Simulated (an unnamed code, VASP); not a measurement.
# Sb2Ru: VASP beside the unnamed code

One calculation is typed for both programs; each brings its own data sets. How far apart do they land? The cell is taken from a series of runs on this material, whose earlier steps may have relaxed, scaled, displaced or heated it; both programs get it as it stands.

Calculated with the unnamed code; plane waves, with VASP 6.6.1 beside it; PBEsol, spin-orbit coupling.

### 1. The structure

Symmetry: Pnnm, No. 58, orthorhombic system. Conventional cell: a = 5.951 Å, b = 6.674 Å, c = 3.179 Å, α = 90.00°, β = 90.00°, γ = 90.00°. Nearest to Sb lie 3 Ru at 2.63 to 2.65 Å and 1 Sb at 2.86 Å. Nearest to Ru lie 6 Sb at 2.63 to 2.65 Å. Farther neighbours are not listed.

As a file:

```xyz
6
Lattice="5.9514 0.0000 0.0000 0.0000 6.6743 0.0000 0.0000 0.0000 3.1790" Properties=species:S:1:pos:R:3 pbc="T T T"
Sb    1.0784    2.3961    0.0000
Sb    4.8730    4.2782    0.0000
Sb    4.0541    0.9411    1.5895
Sb    1.8973    5.7332    1.5895
Ru    0.0000    0.0000    0.0000
Ru    2.9757    3.3371    1.5895
```

### 2. VASP: single point, PBEsol, spin-orbit coupling

A single point takes one fixed geometry, so differences don't come from the geometry; what else differs is listed under the comparison.

Lines of VASP's logs that name or quote its potential files are left out.

The input, INCAR:

```
SYSTEM = Sb2Ru
PREC = Accurate
ENCUT = 400
EDIFF = 1E-06
NELM = 200
ISMEAR = 0
SIGMA = 0.02
LREAL = .FALSE.
ALGO = Normal
GGA = PS
LNONCOLLINEAR = .TRUE.
MAGMOM = 0 0 0 0 0 0 0 0 0 0 0 0 0 0 0 0 0 0
NBANDS = 60
GGA_COMPAT = .FALSE.
LASPH = .TRUE.
LSORBIT = .TRUE.
LMAXMIX = 4
LORBIT = 11
LWAVE = .FALSE.
LCHARG = .FALSE.
ISIF = 2
EFERMI = MIDGAP
```

The input, POSCAR:

```
Sb2Ru
1.0
    5.9514000000      0.0000000000      0.0000000000
    0.0000000000      6.6743000000      0.0000000000
    0.0000000000      0.0000000000      3.1790000000
Sb Ru
4 2
Direct
    0.1812000000      0.3590000000      0.0000000000
    0.8188000000      0.6410000000      0.0000000000
    0.6812000000      0.1410000000      0.5000000000
    0.3188000000      0.8590000000      0.5000000000
    0.0000000000      0.0000000000      0.0000000000
    0.5000000000      0.5000000000      0.5000000000
```

The input, KPOINTS:

```
Automatic mesh
0
Gamma
4 4 7
0 0 0
```

Potentials, in the order of the species: Sb and Ru_pv (PBE family, release 64).

The run is started by

```bash
$ export OMP_NUM_THREADS=3
$ mpirun -np 1 vasp_ncl
```

Numbers of over 12 decimals in the logs are rounded to 6 here.

The log of the run:

```text
[banner, memory and clock lines left out]
running    1 mpi-ranks, on    1 nodes
 distrk:  each k-point on    1 cores,    1 groups
 distr:  one band on    1 cores,    1 groups
 Offloading initialized ...    1 GPUs detected
 POSCAR found type information on POSCAR SbRu
 POSCAR found :  2 types and       6 ions
|                                                                             |
|               ----> ADVICE to this user running VASP <----                  |
|                                                                             |
|     You enforced a specific xc type in the INCAR file but a different       |
|     [... a line on the potential file left out ...]
|     I HOPE YOU KNOW WHAT YOU ARE DOING!                                     |
|                                                                             |

 LDA part: xc-table for (Slater+PW92), standard interpolation
 POSCAR, INCAR and KPOINTS ok, starting setup
 FFT: planning ... GRIDC
 FFT: planning ... GRID_SOFT
 FFT: planning ... GRID
 WAVECAR not read
 entering main loop
       N       E                     dE             d eps       ncg     rms          rms(c)
DAV:   1     0.347983652662E+03    0.34798E+03   -0.20231E+04  5400   0.117E+03
DAV:   2    -0.168330068111E+02   -0.36482E+03   -0.34930E+03  5004   0.319E+02
DAV:   3    -0.409328442021E+02   -0.24100E+02   -0.23108E+02  5124   0.773E+01
DAV:   4    -0.416442667646E+02   -0.71142E+00   -0.70649E+00  5044   0.130E+01
DAV:   5    -0.416625336865E+02   -0.18267E-01   -0.18237E-01  5788   0.232E+00    0.153E+01
DAV:   6    -0.410062112933E+02    0.65632E+00   -0.26091E+00  4684   0.122E+01    0.563E+00
DAV:   7    -0.408236820998E+02    0.18253E+00   -0.13399E+00  4720   0.824E+00    0.567E+00
DAV:   8    -0.406680784708E+02    0.15560E+00   -0.54617E-01  4572   0.578E+00    0.484E-01
DAV:   9    -0.406691668666E+02   -0.10884E-02   -0.32687E-02  5232   0.869E-01    0.397E-01
DAV:  10    -0.406683251278E+02    0.84174E-03   -0.25967E-03  4880   0.346E-01    0.203E-01
DAV:  11    -0.406682899277E+02    0.35200E-04   -0.36368E-04  4872   0.116E-01    0.573E-02
DAV:  12    -0.406682875769E+02    0.23508E-05   -0.36772E-05  4916   0.341E-02    0.201E-02
DAV:  13    -0.406682855379E+02    0.20390E-05   -0.69941E-06  4588   0.147E-02    0.538E-03
DAV:  14    -0.406682851520E+02    0.38592E-06   -0.90948E-07  2772   0.488E-03
   1 F= -.40668285E+02 E0= -.40668285E+02  d E =-.425023E-07  mag=    -0.0000     0.0000    -0.0000
```

From OUTCAR (step 2):

```text
ion  position               nearest neighbor table
   1  0.181  0.359  0.000-   5 2.63   6 2.65   6 2.65   2 2.86   3 3.67   3 3.67   3 3.67   3 3.67

  LATTYP: Found a simple orthorhombic cell.
 ALAT       =     3.1790000000
 B/A-ratio  =     1.8720981441
 C/A-ratio  =     2.0994966971

 Subroutine GETGRP returns: Found  8 space group operations
 (whereof  4 operations were pure point group operations)

The static configuration has the point symmetry C_2h.
 The point group associated with its full space group is D_2h.

 Found     36 irreducible k-points:

   k-points           NKPTS =     36   k-points in BZ     NKDIM =     36   number of bands    NBANDS=     60

   dimension x,y,z NGX =    40 NGY =   48 NGZ =   24
   dimension x,y,z NGXF=    80 NGYF=   96 NGZF=   48

   ENCUT  =  400.0 eV  29.40 Ry    5.42 a.u.   9.71 10.88  5.18*2*pi/ulx,y,z

   NELECT =      48.0000    total number of electrons

 k-points in reciprocal lattice and weights: Automatic mesh
   0.00000000  0.00000000  0.00000000       0.009
   0.25000000  0.00000000  0.00000000       0.018
   0.50000000  0.00000000  0.00000000       0.009
   0.00000000  0.25000000  0.00000000       0.018
   0.25000000  0.25000000  0.00000000       0.036
   0.50000000  0.25000000  0.00000000       0.018
   0.00000000  0.50000000  0.00000000       0.009
   0.25000000  0.50000000  0.00000000       0.018
   0.50000000  0.50000000  0.00000000       0.009
[...]
0.25000000  0.50000000  0.42857143       0.036
   0.50000000  0.50000000  0.42857143       0.018

 average (electrostatic) potential at core
       1 -82.6452       2 -82.6452       3 -82.6452       4 -82.6452       5 -69.4956
       6 -69.4956

 E-fermi :   9.4789

 k-point     1 :       0.0000    0.0000    0.0000
  band No.  band energies     occupation
    ...
     44       8.7860      1.00000
     45       8.8271      1.00000
     46       8.8271      1.00000
     47       8.9326      1.00000
     48       8.9326      1.00000
     49      11.2603      0.00000
     50      11.2603      0.00000
     51      11.9265      0.00000
     52      11.9265      0.00000
     53      12.7533      0.00000
    ...

 k-point     2 :       0.2500    0.0000    0.0000
  band No.  band energies     occupation
    ...
     44       8.7642      1.00000
     45       8.8008      1.00000
     46       8.8008      1.00000
     47       8.9000      1.00000
     48       8.9000      1.00000
     49      11.4981      0.00000
     50      11.4981      0.00000
     51      12.4047      0.00000
     52      12.4047      0.00000
     53      12.4883      0.00000
    ...

 k-point     3 :       0.5000    0.0000    0.0000
  band No.  band energies     occupation
    ...
     44       8.6850      1.00000
     45       8.7876      1.00000
     46       8.7876      1.00000
     47       8.7876      1.00000
     48       8.7876      1.00000
     49      12.3193      0.00000
     50      12.3193      0.00000
     51      12.3193      0.00000
     52      12.3193      0.00000
     53      13.3909      0.00000
    ...

  Total       -0.0302470     -0.5988534     -0.2569204      0.0000000      0.0000000      0.0000000
  in kB       -0.3837752     -7.5982870     -3.2598218      0.0000000      0.0000000      0.0000000
  external PRESSURE =      -3.7472947 kB  Pullay stress =       0.0000000 kB

  energy-cutoff  :      400.00
  volume of cell :      126.27
      direct lattice vectors                 reciprocal lattice vectors
     5.951400000  0.000000000  0.000000000     0.168027691  0.000000000  0.000000000
     0.000000000  6.674300000  0.000000000     0.000000000  0.149828446  0.000000000
     0.000000000  0.000000000  3.179000000     0.000000000  0.000000000  0.314564328

 POSITION                                       TOTAL-FORCE (eV/Angst)
 -----------------------------------------------------------------------------------
      1.07839      2.39607      0.00000         0.100655     -0.185320     -0.000000
      4.87301      4.27823      0.00000        -0.100655      0.185320      0.000000
      4.05409      0.94108      1.58950         0.100655      0.185320     -0.000000
      1.89731      5.73322      1.58950        -0.100655     -0.185320      0.000000
      0.00000      0.00000      0.00000         0.000000      0.000000      0.000000
      2.97570      3.33715      1.58950         0.000000      0.000000      0.000000
 -----------------------------------------------------------------------------------
    total drift:                               -0.000000      0.000000      0.000000

  FREE ENERGIE OF THE ION-ELECTRON SYSTEM (eV)
  ---------------------------------------------------
  free  energy   TOTEN  =       -40.6682851520 eV

  energy  without entropy=      -40.6682851095  energy(sigma->0) =      -40.66828513

 Spin-Orbit-Coupling matrix elements
 Ion:    1  E_soc:     -0.1245701
 Ion:    2  E_soc:     -0.1245701
 Ion:    3  E_soc:     -0.1245701
 Ion:    4  E_soc:     -0.1245701
 Ion:    5  E_soc:     -0.2717930
 Ion:    6  E_soc:     -0.2717930

 total charge
# of ion       s       p       d       tot
------------------------------------------
    1        1.144   1.242   0.071   2.457
    2        1.144   1.242   0.071   2.457
    3        1.144   1.242   0.071   2.457
    4        1.144   1.242   0.071   2.457
    5        0.306   6.256   6.163  12.724
    6        0.306   6.256   6.163  12.724
--------------------------------------------------
tot          5.190  17.480  12.608  35.278

 magnetization (x)
# of ion       s       p       d       tot
------------------------------------------
    1        0.000   0.000   0.000   0.000
    2        0.000   0.000   0.000   0.000
    3        0.000   0.000   0.000   0.000
    4        0.000   0.000   0.000   0.000
    5        0.000   0.000   0.000   0.000
    6        0.000   0.000   0.000   0.000
--------------------------------------------------
tot          0.000   0.000   0.000   0.000

 magnetization (y)
# of ion       s       p       d       tot
------------------------------------------
    1        0.000   0.000   0.000   0.000
    2        0.000   0.000   0.000   0.000
    3        0.000   0.000   0.000   0.000
    4        0.000   0.000   0.000   0.000
    5        0.000   0.000   0.000   0.000
    6        0.000   0.000   0.000   0.000
--------------------------------------------------
tot          0.000   0.000   0.000   0.000

 magnetization (z)
# of ion       s       p       d       tot
------------------------------------------
    1        0.000   0.000   0.000   0.000
    2        0.000   0.000   0.000   0.000
    3       -0.000  -0.000  -0.000  -0.000
    4       -0.000  -0.000  -0.000  -0.000
    5        0.000   0.000  -0.000  -0.000
    6       -0.000  -0.000   0.000   0.000
--------------------------------------------------
tot          0.000  -0.000   0.000  -0.000

[... 3 further parts left out ...]
```

The run ends at a pressure of -0.37 GPa, with forces up to 0.21 eV/Å.

(Continued in part 2 of 2.)

[Lines on the potential files, build, host, timing and source positions are cut from VASP's logs without a mark.]

[Logs are printed without paths, hosts, clocks, repeated set-up lines and the standing remarks that a program may print on its own settings, such as how far it seeks lower states.]

[Hosts, paths, dates, database ids (printed as entryN), source tags and the programs' standing remarks are cut or masked in the printed files.]

[VASP runs that did not converge can be left out without a line of their own.]
